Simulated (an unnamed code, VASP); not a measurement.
## TaS2 in two plane-wave programs

Wanted: the spread between two codes on one cell, functional and k mesh.

Calculated with the unnamed code; plane waves, with VASP 6.6.1 beside it; single point at PBEsol.

## Step 1: The starting structure

The structure is trigonal, space group P-3m1 (No. 164). The conventional cell has a = 3.366 Å, b = 3.366 Å, c = 5.897 Å, α = 90.00°, β = 90.00°, γ = 120.00°. Nearest to Ta lie 6 S at 2.42 Å. Nearest to S lie 3 Ta at 2.42 Å. Farther neighbours and most contacts between anions are not listed.

As a file:

```cif
data_structure
_symmetry_space_group_name_H-M 'P 1'
_symmetry_Int_Tables_number 1
_cell_length_a 3.3660
_cell_length_b 3.3660
_cell_length_c 5.8975
_cell_angle_alpha 90.000
_cell_angle_beta 90.000
_cell_angle_gamma 120.000
_cell_volume 57.87
loop_
_atom_site_label
_atom_site_type_symbol
_atom_site_fract_x
_atom_site_fract_y
_atom_site_fract_z
_atom_site_occupancy
Ta1 Ta 0.00000 0.00000 0.00000 1
S2 S 0.33333 0.66667 0.24572 1
S3 S 0.66667 0.33333 0.75428 1
```

## Step 2: unnamed code: single point, PBEsol

The unnamed code runs on its default PAW (the set named soft_2) files.

A single point gives forces, pressure and levels at one fixed geometry, so differences don't come from the geometry; what else differs is listed under the comparison.

File input.yaml:

```yaml
crystal:
  lattice:
    - [3.3660002125, 0.0, 0.0]
    - [-1.6830001063, 2.9150416932, 0.0]
    - [0.0, 0.0, 5.8975]
  atoms:
    - { symbol: Ta, position: [0.0, 0.0, 0.0] }
    - { symbol: S, position: [0.3333333333, 0.6666666667, 0.24571788] }
    - { symbol: S, position: [0.6666666667, 0.3333333333, 0.75428212] }
hamiltonian:
  xc: pbesol
  pseudopotentials: { kind: paw }
kpoints:
  mp_grid: { grid: [8, 8, 4] }
scf:
  occupations: { method: gaussian, width: 0.05 }
  n_extra_bands: 4
output:
  forces: true
  stress: true
  eigenvalues: true
```

The run is started by

```bash
dft run input.yaml --threads 2 --pin off --max-ram 4608MiB --backend cpu --events-out ev --progress --plain --runs-dir out
```

Numbers of over 12 decimals in the logs are rounded to 6 here.

The log of the run:

```text
scf.n_extra_bands = 4 over 13 filled bands (N_el = 25.0): the run solves 17 bands
Engine: dft, aarch64-unknown-linux-gnu
Pseudopotentials: kind: paw
Pseudopotential: Ta, paw, valence charge 13, recommended cutoff 420 eV (normal), Ta.paw
Pseudopotential: S, paw, valence charge 6, recommended cutoff 420 eV (normal), S.paw
Functional definition: PBEsol
  exchange = pbesol_x
  correlation = pbesol_c
Crystal: 3 atoms, lattice volume = 57.866 Å³
Basis set: ecut = 420 eV, 1135 PW (Γ), exchange–correlation on 48×48×80 points (8 copies of the dense FFT grid, shifted against one another)
Bands: 17, of which v1, the nominal top of the filled ones, is band 13 counted from 1 (12 counted from 0)
Symmetry: 12 space group operations
Space group: P-3m1 (ITA 164), of the structure as read, at distance tolerance 3.9e-5 Å
k-points: 35 of 256
Non-local potential: Ta, projectors of the file, l = 0: 3, l = 1: 2, l = 2: 2, l = 3: 1
Non-local potential: S, projectors of the file, l = 0: 2, l = 1: 2, l = 2: 2
PAW form: soft (Blöchl's): semilocal exchange-correlation on the pseudo side does not see the compensation charge
PAW frozen core: Ta, regenerated for the run's functional, and the local potential with it (the file was generated under x = pbe(κ = 0.804, μ = 0.219515), c = pbe(β = 0.066725))
PAW frozen core: S, regenerated for the run's functional, and the local potential with it (the file was generated under x = pbe(κ = 0.804, μ = 0.219515), c = pbe(β = 0.066725))
PAW one-centre angular grid: Ta, 590 points (default); XC on 64 Gauss nodes
PAW one-centre angular grid: S, 110 points (default); XC on 64 Gauss nodes
Initial density: superposition of atomic densities (neutral atoms: chi_scale 0, normalization atom), corrected by the library's trained network
Initial wavefunctions: pseudopotential atomic-orbital guess
Functional: x = pbesol(κ = 0.804, μ = 0.123457), c = pbesol(β = 0.046)
SCF iter   1: F=—  HF=-11579.478331 eV  |F-HF|=—  |Δ(HF+E_count)|=         —  Δρ=6.82e-3  dr2=5.04e-2  ethr=1.77e-3  ⟨swp⟩=5.9  Hψ=3419  notcnv=0
preconditioner: auto → LDOS  [metal: Δε(μ)=0.004 eV  Ē_g=8.898 eV  σ=0.050 eV  W_gap=0.04  n_scr=10 (ndim 8)  ℏωp=20.1 eV  f_vac=0.016  D(μ)=4.24/eV (n_scr^D=36)  β→1.0]
SCF iter   2: F=—  HF=-11579.469680 eV  |F-HF|=—  |Δ(HF+E_count)|=   8.65e-3  Δρ=3.46e-3  dr2=1.21e-2  ethr=2.01e-4  ⟨swp⟩=2.8  Hψ=1265  notcnv=0  defer=7
SCF iter   3: F=—  HF=-11579.468607 eV  |F-HF|=—  |Δ(HF+E_count)|=   1.07e-3  Δρ=2.10e-3  dr2=3.74e-3  ethr=4.84e-5  ⟨swp⟩=2.0  Hψ=817  notcnv=0  defer=7
SCF iter   4: F=—  HF=-11579.467768 eV  |F-HF|=—  |Δ(HF+E_count)|=   8.40e-4  Δρ=6.88e-4  dr2=5.90e-4  ethr=1.50e-5  ⟨swp⟩=2.0  Hψ=881  notcnv=0  defer=7
SCF iter   5: F=—  HF=-11579.467681 eV  |F-HF|=—  |Δ(HF+E_count)|=   8.68e-5  Δρ=1.58e-4  dr2=1.61e-5  ethr=2.36e-6  ⟨swp⟩=2.0  Hψ=742  notcnv=0  defer=7
SCF iter   6: F=—  HF=-11579.467685 eV  |F-HF|=—  |Δ(HF+E_count)|=   4.70e-6  Δρ=2.06e-5  dr2=2.42e-7  ethr=6.43e-8  ⟨swp⟩=2.3  Hψ=912  notcnv=0  defer=7
SCF iter   7: F=-11579.467686 eV  HF=-11579.467686 eV  |F-HF|=3.66e-9  |Δ(HF+E_count)|=   1.15e-7  Δρ=3.57e-6  dr2=9.98e-9  ethr=4.00e-10  ⟨swp⟩=7.6  Hψ=2959  notcnv=0
SCF 1 converged in 7 iterations: F = -11579.467686 eV  dr2 = 9.98e-9
  greatest PAW one-centre occupation: 1.000 electrons in one spin orbital (limit 2), on the Ta atom at site 0 (counted from 0), in its partial waves of l = 0
SCF converged after 7 iterations
Free energy (F): -11579.467686 eV
Harris-Foulkes:  -11579.467686 eV  (|F-HF|=3.66e-9)
Internal energy: -11579.462470 eV  (E = F + TS)
E sigma→0 (E₀):  -11579.465078 eV
Entropy (-TS):   -0.005215 eV (-1.738 meV/atom)
Fermi energy:    10.360997 eV
--- Per-component energies (eV) ---
  E_band       = -194.030651
  E_kinetic    = 582.877404
  E_local      = -1459.408600  (includes V_loc(G=0)·N_el)
  E_nonlocal   = 74.636094
  E_hartree    = 556.929455
  E_xc         = -410.659094
  E_vxc        = -380.384401  (∫ρ·V_xc dr)
  E_paw        = -9441.211898  (= ΣΔE_a)
  E_vpaw       = -125.606824  (= ΣTr[D̂ρ^β])
  E_aug_tail   = 0.000125  (compensation charges beyond the density's cutoff)
  E_ewald      = -1482.963502
  E_core_change = 0.337545  (= ΣΔE_core)
  E_smearing   = -0.005215  (= −TS)
  E_closure    = -0.000000  (closes the sum)
  Σ components = -11579.467686   (vs F -11579.467686, Δ=0.00e0)
--- Forces (eV/Å), atoms counted from 1 ---
  atom   1  Ta     0.00000000    -0.00000000     0.00000000
  atom   2  S     -0.00000000    -0.00000000     1.10782900
  atom   3  S     -0.00000000     0.00000000    -1.10782900
  max |Σ_I F_I| component: 2.31e-18 eV/Å
--- Stress (GPa, compression-positive) ---
        2.392396       0.000000       0.000000
        0.000000       2.392396      -0.000000
        0.000000      -0.000000       8.330068
  P = ⅓ Tr σ = 4.3716 GPa (43.716 kbar)
--- Band table (eV; the first three rows and the last of 35) ---
  k-point 0: bands = [... 9 lower, 8.9669, 9.5124, 9.5124, 10.3089, 10.3089, 10.6740, 14.4926, 14.4926]
  k-point 1: bands = [... 9 lower, 7.8723, 9.4514, 9.4514, 10.2957, 10.2957, 11.2782, 14.6779, 14.6779]
  k-point 2: bands = [... 9 lower, 6.8478, 9.3925, 9.3925, 10.2822, 10.2822, 11.5898, 14.8760, 14.8760]
  k-point 34: bands = [... 9 lower, 6.3877, 6.6947, 7.2334, 10.9011, 12.1483, 12.1845, 14.6189, 16.0191]
```

The job ended after 2 s (2 threads of Arm Neoverse N1, shared host; peak memory 0.31 GiB; 3.4 s of CPU time).

The column dr2 measures how far the density is from self-consistency, as an energy; F and HF (Harris–Foulkes) agree once it is small.

The run ends at a pressure of 4.37 GPa, with forces up to 1.1 eV/Å.

## Step 3: VASP: single point, PBEsol

The same cell, functional, mesh and smearing now go to VASP, with its own data sets and cutoff.

Lines of VASP's logs that name or quote its potential files are left out.

File INCAR:

```
SYSTEM = TaS2
PREC = Accurate
ENCUT = 400
EDIFF = 1E-05
NELM = 100
ISMEAR = 0
SIGMA = 0.05
LREAL = .FALSE.
ALGO = Normal
GGA = PS
NBANDS = 17
LASPH = .TRUE.
LORBIT = 11
LWAVE = .FALSE.
LCHARG = .FALSE.
KPAR = 4
```

File POSCAR:

```
TaS2
1.0
    3.3660002125      0.0000000000      0.0000000000
   -1.6830001063      2.9150416932      0.0000000000
    0.0000000000      0.0000000000      5.8975000000
Ta S
1 2
Direct
    0.0000000000      0.0000000000      0.0000000000
    0.3333333333      0.6666666667      0.2457178800
    0.6666666667      0.3333333333      0.7542821200
```

File KPOINTS:

```
Automatic mesh
0
Gamma
8 8 4
0 0 0
```

The projector-augmented-wave data sets are Ta_pv and S (PBE family, release 64).

The run is started by

```bash
mpirun -np 4 vasp_std
```

The log of the run:

```text
[banner, memory and clock lines left out]
running    4 mpi-ranks, on    1 nodes
 distrk:  each k-point on    1 cores,    4 groups
 distr:  one band on    1 cores,    1 groups

 POSCAR found type information on POSCAR TaS
 POSCAR found :  2 types and       3 ions
|                                                                             |
|               ----> ADVICE to this user running VASP <----                  |
|                                                                             |
|     You enforced a specific xc type in the INCAR file but a different       |
|     [... a line on the potential file left out ...]
|     I HOPE YOU KNOW WHAT YOU ARE DOING!                                     |
|                                                                             |

 LDA part: xc-table for (Slater+PW92), standard interpolation
 POSCAR, INCAR and KPOINTS ok, starting setup
 FFT: planning ... GRIDC
 FFT: planning ... GRID_SOFT
 FFT: planning ... GRID
 WAVECAR not read
 entering main loop
       N       E                     dE             d eps       ncg     rms          rms(c)
DAV:   1     0.126787156780E+03    0.12679E+03   -0.10090E+04  1198   0.991E+02
DAV:   2    -0.206595552502E+02   -0.14745E+03   -0.14493E+03  1599   0.266E+02
DAV:   3    -0.258754805209E+02   -0.52159E+01   -0.51739E+01  1530   0.500E+01
DAV:   4    -0.259298085012E+02   -0.54328E-01   -0.54304E-01  1646   0.564E+00
DAV:   5    -0.259308171251E+02   -0.10086E-02   -0.10085E-02  1614   0.716E-01    0.210E+01
DAV:   6    -0.245960794323E+02    0.13347E+01   -0.53536E+00  1407   0.147E+01    0.108E+01
DAV:   7    -0.244795767284E+02    0.11650E+00   -0.64559E-01  1395   0.478E+00    0.428E+00
DAV:   8    -0.244677004373E+02    0.11876E-01   -0.12207E-01  1607   0.224E+00    0.974E-01
DAV:   9    -0.244648746135E+02    0.28258E-02   -0.76342E-03  1476   0.625E-01    0.372E-01
DAV:  10    -0.244646984907E+02    0.17612E-03   -0.25677E-03  1482   0.312E-01    0.735E-02
DAV:  11    -0.244647161751E+02   -0.17684E-04   -0.20825E-04  1351   0.871E-02    0.306E-02
DAV:  12    -0.244647298075E+02   -0.13632E-04   -0.30037E-05  1398   0.405E-02    0.112E-02
DAV:  13    -0.244647296760E+02    0.13153E-06   -0.89736E-06   714   0.212E-02
   1 F= -.24464730E+02 E0= -.24462112E+02  d E =-.523447E-02
```

OUTCAR, selected parts (step 3):

```text
ion  position               nearest neighbor table
   1  0.000  0.000  0.000-   2 2.42   3 2.42   3 2.42   2 2.42   3 2.42   2 2.42
   2  0.333  0.667  0.246-   1 2.42   1 2.42   1 2.42
   3  0.667  0.333  0.754-   1 2.42   1 2.42   1 2.42

  LATTYP: Found a hexagonal cell.
 ALAT       =     3.3660002125
 C/A-ratio  =     1.7520795091

 Subroutine GETGRP returns: Found 12 space group operations
 (whereof 12 operations were pure point group operations)

The static configuration has the point symmetry D_3d.

 Found     35 irreducible k-points:

   k-points           NKPTS =     35   k-points in BZ     NKDIM =     35   number of bands    NBANDS=     17

   dimension x,y,z NGX =    24 NGY =   24 NGZ =   40
   dimension x,y,z NGXF=    48 NGYF=   48 NGZF=   80

   ENCUT  =  400.0 eV  29.40 Ry    5.42 a.u.   5.49  5.49  9.62*2*pi/ulx,y,z

   NELECT =      23.0000    total number of electrons

 k-points in reciprocal lattice and weights: Automatic mesh
   0.00000000  0.00000000  0.00000000       0.004
   0.12500000  0.00000000  0.00000000       0.023
   0.25000000  0.00000000  0.00000000       0.023
   0.37500000  0.00000000  0.00000000       0.023
   0.50000000  0.00000000  0.00000000       0.012
   0.12500000  0.12500000  0.00000000       0.023
   0.25000000  0.12500000  0.00000000       0.047
   0.37500000  0.12500000  0.00000000       0.047
   0.25000000  0.25000000  0.00000000       0.023
[...]
0.25000000  0.25000000  0.50000000       0.023
   0.37500000  0.25000000  0.50000000       0.023

 average (electrostatic) potential at core
       1 -37.8833       2 -86.5212       3 -86.5212

 E-fermi :   5.4253

 k-point     1 :       0.0000    0.0000    0.0000
  band No.  band energies     occupation
    ...
      9       4.0324      2.00000
     10       4.5829      2.00000
     11       4.5829      2.00000
     12       5.3774      1.82413
     13       5.3774      1.82413
     14       5.7376      0.00000
     15       9.5702      0.00000
     16       9.5702      0.00000
     17      10.5147      0.00000

 k-point     2 :       0.1250    0.0000    0.0000
  band No.  band energies     occupation
    ...
      8       1.1837      2.00000
      9       3.0819      2.00000
     10       3.8150      2.00000
     11       4.1666      2.00000
     12       5.3896      1.68733
     13       6.2000      0.00000
     14       6.2540      0.00000
     15       9.1158      0.00000
     16       9.5356      0.00000
     17      11.5996      0.00000

 k-point     3 :       0.2500    0.0000    0.0000
  band No.  band energies     occupation
    ...
      8       1.0839      2.00000
      9       1.3798      2.00000
     10       3.1682      2.00000
     11       3.6325      2.00000
     12       4.9810      2.00000
     13       6.9743      0.00000
     14       7.0272      0.00000
     15       9.6809      0.00000
     16       9.8257      0.00000
     17      12.3499      0.00000

  Total        0.9053072      0.9053072      3.0900565     -0.0000000     -0.0000000      0.0000000
  in kB       25.0656927     25.0656927     85.5559345     -0.0000000     -0.0000000      0.0000000
  external PRESSURE =      45.2291066 kB  Pullay stress =       0.0000000 kB

  energy-cutoff  :      400.00
  volume of cell :       57.87
      direct lattice vectors                 reciprocal lattice vectors
     3.366000212  0.000000000  0.000000000     0.297088514  0.171524133  0.000000000
    -1.683000106  2.915041693  0.000000000     0.000000000  0.343048267  0.000000000
     0.000000000  0.000000000  5.897500000     0.000000000  0.000000000  0.169563374

 POSITION                                       TOTAL-FORCE (eV/Angst)
 -----------------------------------------------------------------------------------
      0.00000      0.00000      0.00000        -0.000000      0.000000      0.000000
     -0.00000      1.94336      1.44912         0.000000     -0.000000      1.135117
      1.68300      0.97168      4.44838        -0.000000      0.000000     -1.135117
 -----------------------------------------------------------------------------------
    total drift:                                0.000000     -0.000000      0.000000

  FREE ENERGIE OF THE ION-ELECTRON SYSTEM (eV)
  ---------------------------------------------------
  free  energy   TOTEN  =       -24.4647296760 eV

  energy  without entropy=      -24.4594952101  energy(sigma->0) =      -24.46211244

 total charge
# of ion       s       p       d       tot
------------------------------------------
    1        0.318   6.237   2.343   8.899
    2        1.346   2.389   0.000   3.735
    3        1.346   2.389   0.000   3.735
--------------------------------------------------
tot          3.010  11.015   2.343  16.368

[... 3 further parts left out ...]
```

This run has no spin polarisation. Its electron count is odd, so without a moment it is a metal by construction. The k-mesh is coarse for a metal.

## Step 4: Side by side

Known differences besides the potentials themselves: the data sets hold 25 valence electrons in the unnamed code (default PAW (the set named soft_2) files) and 23 in VASP; the cutoff is 420 eV in the unnamed code and 400 eV in VASP; the unnamed code makes its cores anew for this functional, VASP keeps those of its PBE data sets. Total energies have different zeros and are not compared.

Compared:

| quantity | unnamed code | VASP | difference |
| --- | --- | --- | --- |
| pressure (GPa) | 4.37 | 4.52 | -0.15 |

Forces (eV/Å; atoms numbered as in POSCAR):

| atom | unnamed code x, y, z | VASP x, y, z |
| --- | --- | --- |
| Ta1 | 0.000, 0.000, 0.000 | 0.000, 0.000, 0.000 |
| S2 | 0.000, 0.000, 1.108 | 0.000, 0.000, 1.135 |
| S3 | 0.000, 0.000, -1.108 | 0.000, 0.000, -1.135 |

The forces differ by 13 meV/Å r.m.s., which is 2.4 % of the r.m.s. force of 0.54 eV/Å (both taken over all components).

## Step 5: Results

| Quantity | Value |
| --- | --- |
| r.m.s. force difference (single point, PBEsol) | 2.4 % of the r.m.s. force |

**Reading.** The r.m.s. force difference is 2.4 % of the r.m.s. force (single point, PBEsol), within the 3 % picked in this series as the mark of a large difference. How closely two codes agree says nothing of how well the functional describes the real material.

[Lines on the potential files, build, host, timing and source positions are cut from VASP's logs without a mark.]

[Logs are printed without paths, hosts, clocks, repeated set-up lines and the standing remarks that a program may print on its own settings, such as how far it seeks lower states.]

[Hosts, paths, dates, database ids (printed as entryN), source tags and the programs' standing remarks are cut or masked in the printed files.]
